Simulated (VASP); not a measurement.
# SrCd4Pt2 (P4_2/mnm) in VASP: further runs

The runs below take SrCd4Pt2 through single point, relaxation of cell and atoms, with r2SCAN.

Program: VASP 6.6.1. These are calculated values, not measurements. Logs are shortened: lines on timing, memory, paths and dates and some standing lists are left out, and cuts for length are marked.

**1. The cell of the first run**

The structure is tetragonal, space group P4_2/mnm (No. 136). Conventional cell: a = 8.169 Å, b = 8.169 Å, c = 4.417 Å, α = 90.00°, β = 90.00°, γ = 90.00°. Sr (site symmetry mmm) has 6 Pt at 3.28 to 3.33 Å and 12 Cd at 3.55 to 3.66 Å and 2 Sr at 4.42 Å within 4.5 Å. Cd (site symmetry m) has 4 Pt at 2.74 to 3.72 Å and 6 Cd at 2.90 to 3.04 Å and 3 Sr at 3.55 to 3.66 Å within 3.8 Å. Pt (site symmetry m2m) has 8 Cd at 2.74 to 3.72 Å and 3 Sr at 3.28 to 3.33 Å within 3.8 Å.

**2. Single point, r2SCAN**

The input, POSCAR:

```
SrCd4Pt2
1.0
    8.1686656600      0.0000000000      0.0000000000
    0.0000000000      8.1686656600      0.0000000000
    0.0000000000      0.0000000000      4.4167578600
Sr Cd Pt
2 8 4
Direct
    0.0000000000      0.0000000000      0.0000000000
    0.5000000000      0.5000000000      0.5000000000
    0.8447072154      0.4063798094      0.0000000000
    0.0936201906      0.3447072154      0.5000000000
    0.1552927846      0.5936201906      0.0000000000
    0.9063798094      0.6552927846      0.5000000000
    0.3447072154      0.0936201906      0.5000000000
    0.5936201906      0.1552927846      0.0000000000
    0.6552927846      0.9063798094      0.5000000000
    0.4063798094      0.8447072154      0.0000000000
    0.2839537330      0.2839537330      0.0000000000
    0.2160462670      0.7839537330      0.5000000000
    0.7160462670      0.7160462670      0.0000000000
    0.7839537330      0.2160462670      0.5000000000
```

The input, INCAR.step1:

```
SYSTEM = SrCd4Pt2
ALGO = Normal ; EDIFF = 1E-4
ENCUT = 520 ; GGA = PE
ISMEAR = -1 ; LASPH = .TRUE.
LCHARG = .FALSE. ; LREAL = .FALSE.
LUSENCCL = .FALSE. ; LWAVE = .TRUE.
NBANDS = 91 ; NELM = 100
PREC = Accurate ; SIGMA = 0.1
```

The input, INCAR.step2:

```
SYSTEM = SrCd4Pt2
ALGO = Normal ; EDIFF = 1E-6
ENCUT = 520 ; ISIF = 2
ISMEAR = -1 ; ISTART = 1
LASPH = .TRUE. ; LCHARG = .FALSE.
LMIXTAU = .TRUE. ; LREAL = .FALSE.
LUSENCCL = .FALSE. ; LWAVE = .FALSE.
METAGGA = R2SCAN ; NBANDS = 91
NELM = 100 ; PREC = Accurate
SIGMA = 0.1
```

The input, KPOINTS:

```
k-points
0
G
  4 4 8
  0 0 0
```

Potentials or basis: VASP PAW PBE potentials, release 64 (Sr_sv, Cd, Pt).

Launch:

```bash
cat potpaw_PBE.64/Sr_sv/POTCAR potpaw_PBE.64/Cd/POTCAR potpaw_PBE.64/Pt/POTCAR > POTCAR
cp INCAR.step1 INCAR
mpirun -np 1 vasp_std > vasp.out
cp INCAR.step2 INCAR
mpirun -np 1 vasp_std > vasp.out
```

OUTCAR:

```text
SYSTEM = SrCd4Pt2
   EDIFF = 1E-6
   ENCUT = 520
   ISIF = 2
   ISMEAR = -1
   ISTART = 1
   LASPH = .TRUE.
   LREAL = .FALSE.
   METAGGA = R2SCAN
   NELM = 100
   PREC = Accurate

 ion  position               nearest neighbor table
   1  0.000  0.000  0.000-  11 3.28  13 3.28  12 3.33  14 3.33  12 3.33  14 3.33   8 3.55  10 3.55
                             3 3.55   5 3.55   9 3.66   6 3.66   4 3.66   6 3.66   7 3.66   9 3.66
   2  0.500  0.500  0.500-  12 3.28  14 3.28  13 3.33  11 3.33  11 3.33  13 3.33   7 3.55   9 3.55
                             4 3.55   6 3.55   3 3.66  10 3.66   3 3.66   5 3.66   8 3.66  10 3.66
   3  0.845  0.406  0.000-  13 2.74  14 2.75  14 2.75   8 2.90   5 2.96   4 3.04   4 3.04   6 3.04
                             6 3.04   1 3.55   2 3.66   2 3.66
   4  0.094  0.345  0.500-  14 2.74  11 2.75  11 2.75   7 2.90   6 2.96   5 3.04   3 3.04   5 3.04
                             3 3.04   2 3.55   1 3.66   1 3.66
   5  0.155  0.594  0.000-  11 2.74  12 2.75  12 2.75  10 2.90   3 2.96   4 3.04   4 3.04   6 3.04
                             6 3.04   1 3.55   2 3.66   2 3.66
   6  0.906  0.655  0.500-  12 2.74  13 2.75  13 2.75   9 2.90   4 2.96   3 3.04   3 3.04   5 3.04
                             5 3.04   2 3.55   1 3.66   1 3.66
   7  0.345  0.094  0.500-  12 2.74  11 2.75  11 2.75   4 2.90   9 2.96  10 3.04   8 3.04  10 3.04
                             8 3.04   2 3.55   1 3.66   1 3.66
   8  0.594  0.155  0.000-  11 2.74  14 2.75  14 2.75   3 2.90  10 2.96   7 3.04   7 3.04   9 3.04
                             9 3.04   1 3.55   2 3.66   2 3.66
   9  0.655  0.906  0.500-  14 2.74  13 2.75  13 2.75   6 2.90   7 2.96  10 3.04   8 3.04  10 3.04
                             8 3.04   2 3.55   1 3.66   1 3.66
  10  0.406  0.845  0.000-  13 2.74  12 2.75  12 2.75   5 2.90   8 2.96   9 3.04   7 3.04   9 3.04
                             7 3.04   1 3.55   2 3.66   2 3.66
  11  0.284  0.284  0.000-   5 2.74   8 2.74   7 2.75   4 2.75   4 2.75   7 2.75   1 3.28   2 3.33
                             2 3.33
  12  0.216  0.784  0.500-   6 2.74   7 2.74   5 2.75  10 2.75   5 2.75  10 2.75   2 3.28   1 3.33
                             1 3.33
  13  0.716  0.716  0.000-   3 2.74  10 2.74   9 2.75   6 2.75   6 2.75   9 2.75   1 3.28   2 3.33
                             2 3.33
  14  0.784  0.216  0.500-   4 2.74   9 2.74   8 2.75   3 2.75   3 2.75   8 2.75   2 3.28   1 3.33
                             1 3.33

  LATTYP: Found a simple tetragonal cell.
 ALAT       =     8.1686656600
 C/A-ratio  =     0.5406951446

  Lattice vectors:

 A1 = (   8.1686656600,   0.0000000000,   0.0000000000)
 A2 = (   0.0000000000,   8.1686656600,   0.0000000000)
 A3 = (   0.0000000000,   0.0000000000,   4.4167578600)

Analysis of symmetry for initial positions (statically):
=====================================================================
 Subroutine PRICEL returns:
 Original cell was already a primitive cell.

 Routine SETGRP: Setting up the symmetry group for a
 simple tetragonal supercell.

 Subroutine GETGRP returns: Found 16 space group operations
 (whereof  8 operations were pure point group operations)
 out of a pool of 16 trial point group operations.

The static configuration has the point symmetry D_2h.
 The point group associated with its full space group is D_4h.

Analysis of symmetry for dynamics (positions and initial velocities):
=====================================================================
 Subroutine PRICEL returns:
 Original cell was already a primitive cell.

 Routine SETGRP: Setting up the symmetry group for a
 simple tetragonal supercell.

 Subroutine GETGRP returns: Found 16 space group operations
 (whereof  8 operations were pure point group operations)
 out of a pool of 16 trial point group operations.

The dynamic configuration has the point symmetry D_2h.
 The point group associated with its full space group is D_4h.

 Subroutine INISYM returns: Found 16 space group operations
 (whereof  8 operations are pure point group operations),
 and found     1 'primitive' translations

----------------------------------------------------------------------------------------

                                     Primitive cell

  volume of cell :     294.7174

  direct lattice vectors                    reciprocal lattice vectors
     8.168665660  0.000000000  0.000000000     0.122419015  0.000000000  0.000000000
[... 56 lines left out ...]

  Shift w.r.t. Gamma in fractional coordinates (k-lattice)
     0.000000000  0.000000000  0.000000000

 Subroutine IBZKPT returns following result:
 ===========================================

 Found     30 irreducible k-points:

 Following reciprocal coordinates:
            Coordinates               Weight
  0.000000  0.000000  0.000000      1.000000
  0.250000  0.000000  0.000000      4.000000
  0.500000  0.000000  0.000000      2.000000
  0.250000  0.250000  0.000000      4.000000
  0.500000  0.250000  0.000000      4.000000
  0.500000  0.500000  0.000000      1.000000
[... 16 lines left out ...]
  0.500000  0.250000  0.375000      8.000000
  0.500000  0.500000  0.375000      2.000000
 [... further k-points ...]
   k-points           NKPTS =     30   k-points in BZ     NKDIM =     30   number of bands    NBANDS=     91
   number of dos      NEDOS =    301   number of ions     NIONS =     14
   total plane-waves  NPLWV = 147456
   dimension x,y,z NGX =    64 NGY =   64 NGZ =   36
   dimension x,y,z NGXF=   128 NGYF=  128 NGZF=   72
   ions per type =               2   8   4
   NGX,Y,Z   is equivalent  to a cutoff of  13.03, 13.03, 13.55 a.u.
   NGXF,Y,Z  is equivalent  to a cutoff of  26.05, 26.05, 27.10 a.u.
 SYSTEM =  SrCd4Pt2
   PREC   = accura    normal or accurate (medium, high low for compatibility)
   ISTART =      1    job   : 0-new  1-cont  2-samecut
   ICHARG =      0    charge: 1-file 2-atom 10-const
   ISPIN  =      1    spin polarized calculation?
   LNONCOLLINEAR =      F non collinear calculations
   LSORBIT =      F    spin-orbit coupling
   LASPH  =      T    aspherical Exc in radial PAW
   ENCUT  =  520.0 eV  38.22 Ry    6.18 a.u.  15.19 15.19  8.21*2*pi/ulx,y,z
   NELM   =    100;   NELMIN=  2; NELMDL=  0     # of ELM steps
   EDIFF  = 0.1E-05   stopping-criterion for ELM
   LREAL  =      F    real-space projection
   EDIFFG = 0.1E-04   stopping-criterion for IOM
   NSW    =      0    number of steps for IOM
   IBRION =     -1    ionic relax: 0-MD 1-quasi-New 2-CG
   NFREE  =      0    steps in history (QN), initial steepest desc. (CG)
   ISIF   =      2    stress and relaxation
   ISYM   =      2    0-nonsym 1-usesym 2-fastsym
   POTIM  = 0.5000    time-step for ionic-motion
   TEBEG  =    0.0;   TEEND  =   0.0 temperature during run
   PSTRESS=    0.0 pullay stress
   NELECT =     156.0000    total number of electrons
   NUPDOWN=      -1.0000    fix difference up-down
   EMIN   =  10.00;   EMAX   =-10.00  energy-range for DOS
   EFERMI =   0.00;   METHOD = LEGACY
   ISMEAR =    -1;   SIGMA  =   0.10  broadening in eV -4-tet -1-fermi 0-gaus
   EFERMI_NEDOS =   21; number of points for ismear=-14 and -15
   IALGO  =     38    algorithm
   IMIX   =      4    mixing-type and parameters
     AMIX     =   0.40;   BMIX     =  1.00
     AMIX_MAG =   1.60;   BMIX_MAG =  1.00
  volume/ion in A,a.u.               =      21.05       142.06
  Fermi-wavevector in a.u.,A,eV,Ry     =   1.324284  2.502534 23.860915  1.753728
  Thomas-Fermi vector in A             =   2.453830
   LORBIT       =      0    0 simple, 1 ext, 2 COOP (PROOUT), +10 PAW based schemes
   METAGGA = R2SCAN    functional components
   LHFCALC =     F    Hartree Fock is set to
   AEXX    =    0.0000 exact exchange contribution
   IVDW    =     0    specifies the selected vdW correction
   LEPSILON=     F    determine dielectric tensor
   LRPA    =     F    only Hartree local field effects (RPA)
 non-spin polarized calculation
  energy-cutoff  :      520.00
  volume of cell :      294.72
 maximum number of plane-waves:      7996
 NGX is ok and might be reduce to    64
   NGX = 31   NGY = 31   NGZ = 17

 number of electron     155.9999971 magnetization

 Free energy of the ion-electron system (eV)
  ---------------------------------------------------
  ext. energy  EPLUGINS =         0.00000000
  ---------------------------------------------------
  free energy    TOTEN  =      -404.21048964 eV

  energy without entropy =     -404.05894246  energy(sigma->0) =     -404.13471605

 E-fermi :   4.4696     XC(G=0): -11.8861

 val. band max:        4.4579743456   @ k =   0.0000   0.0000   0.2500
 cond. band min:       4.5166237329   @ k =   0.2500   0.2500   0.2500
 fundamental gap:      0.0586493873
 Fermi energy:         4.4696115517

 k-point     1 :       0.0000    0.0000    0.0000
  band No.  band energies     occupation
      1     -32.3244      2.00000
      2     -32.3239      2.00000
      3     -13.7854      2.00000
      4     -13.7854      2.00000
      5     -13.7429      2.00000
      6     -13.7429      2.00000
[... 2221 lines left out ...]
     89       7.6397      0.00000
     90       7.6397      0.00000

 [... further k-points ...]

 [bands above 90 left out]

------------------------ aborting loop because EDIFF is reached ----------------------------------------

  FORCE on cell =-STRESS in cart. coord.  units (eV):
  Direction    XX          YY          ZZ          XY          YZ          ZX
  --------------------------------------------------------------------------------------
  -------------------------------------------------------------------------------------
  Total        7.9511263      7.9511263      8.9430535     -0.0000000      0.0000000      0.0000000
  in kB       43.2248408     43.2248408     48.6172712     -0.0000000      0.0000000      0.0000000
  external PRESSURE =      45.0223176 kB  Pullay stress =       0.0000000 kB

 VOLUME and BASIS-vectors are now :
 -----------------------------------------------------------------------------
  energy-cutoff  :      520.00
  volume of cell :      294.72
      direct lattice vectors                 reciprocal lattice vectors
     8.168665660  0.000000000  0.000000000     0.122419015  0.000000000  0.000000000
     0.000000000  8.168665660  0.000000000     0.000000000  0.122419015  0.000000000
     0.000000000  0.000000000  4.416757860     0.000000000  0.000000000  0.226410420

 POSITION                                       TOTAL-FORCE (eV/Angst)
 -----------------------------------------------------------------------------------
      0.00000      0.00000      0.00000         0.000000      0.000000      0.000000
      4.08433      4.08433      2.20838         0.000000      0.000000      0.000000
      6.90013      3.31958      0.00000         0.008214      0.008813     -0.000000
      0.76475      2.81580      2.20838        -0.008813      0.008214      0.000000
      1.26853      4.84908      0.00000        -0.008214     -0.008813      0.000000
      7.40391      5.35287      2.20838         0.008813     -0.008214      0.000000
      2.81580      0.76475      2.20838         0.008214     -0.008813      0.000000
      4.84908      1.26853      0.00000        -0.008813     -0.008214      0.000000
      5.35287      7.40391      2.20838        -0.008214      0.008813      0.000000
      3.31958      6.90013      0.00000         0.008813      0.008214     -0.000000
      2.31952      2.31952      0.00000         0.015845      0.015845     -0.000000
      1.76481      6.40386      2.20838        -0.015845      0.015845      0.000000
      5.84914      5.84914      0.00000        -0.015845     -0.015845      0.000000
      6.40386      1.76481      2.20838         0.015845     -0.015845      0.000000
 -----------------------------------------------------------------------------------
    total drift:                               -0.000000     -0.000000      0.000000

  FREE ENERGIE OF THE ION-ELECTRON SYSTEM (eV)
  ---------------------------------------------------
  free  energy   TOTEN  =      -404.2104896420 eV

  energy  without entropy=     -404.0589424595  energy(sigma->0) =     -404.13471605
```

Run time: 3.8 min. Hardware: 1 × NVIDIA H100 80GB with 1 thread of AMD EPYC 7R13 (Zen 3), shared host; peak memory 1.9 GiB.

What came out:

```
Free energy            : -404.2105 eV
Pressure               : 4.5 GPa
Largest force          : 0.022 eV/Å
Band gap on the k mesh : zero (bands 78 and 79 overlap by 1.70 eV)
```

Forces on the atoms (eV/Å):
```
Sr   0.000  0.000  0.000
Sr   0.000  0.000  0.000
Cd   0.008  0.009  0.000
Cd  -0.009  0.008  0.000
Cd  -0.008 -0.009  0.000
Cd   0.009 -0.008  0.000
Cd   0.008 -0.009  0.000
Cd  -0.009 -0.008  0.000
Cd  -0.008  0.009  0.000
Cd   0.009  0.008  0.000
Pt   0.016  0.016  0.000
Pt  -0.016  0.016  0.000
Pt  -0.016 -0.016  0.000
Pt   0.016 -0.016  0.000
```

Stress tensor (GPa, compression positive):
```
4.32 0.00 0.00
0.00 4.32 0.00
0.00 0.00 4.86
```

Levels at points of the mesh, in eV from the Fermi level:
```
           k point  band 74  band 75  band 76  band 77  band 78  band 79  band 80  band 81  band 82  band 83
(0.00, 0.00, 0.00)    -1.92    -1.92    -1.72    -0.02     0.16     1.78     2.06     2.06     2.28     3.21
(0.50, 0.00, 0.00)    -2.26    -0.29    -0.29     0.71     0.71     1.04     1.04     1.72     1.72     2.51
(0.50, 0.50, 0.00)    -1.20    -0.94    -0.94     0.30     0.30     0.82     0.82     1.34     1.34     3.13
(0.00, 0.00, 0.50)    -1.79    -1.75    -1.75    -1.60    -1.60    -0.36    -0.36     0.13     0.13     1.32
(0.50, 0.00, 0.50)    -2.24    -2.19    -2.19    -1.07    -1.07    -0.77    -0.77     0.94     0.94     1.83
(0.50, 0.50, 0.50)    -2.31    -2.18    -2.18    -0.30    -0.30    -0.15    -0.15     0.80     0.80     1.91
```

Caveat: the cell stands under pressure; the PAW data sets were made with another functional, which shifts forces and pressure a little; spin-orbit coupling is left out, which moves the levels of the heavy elements.

[end of part 1 of 4]

The gap in the log of VASP goes by the Fermi energy; the results here count the filled bands.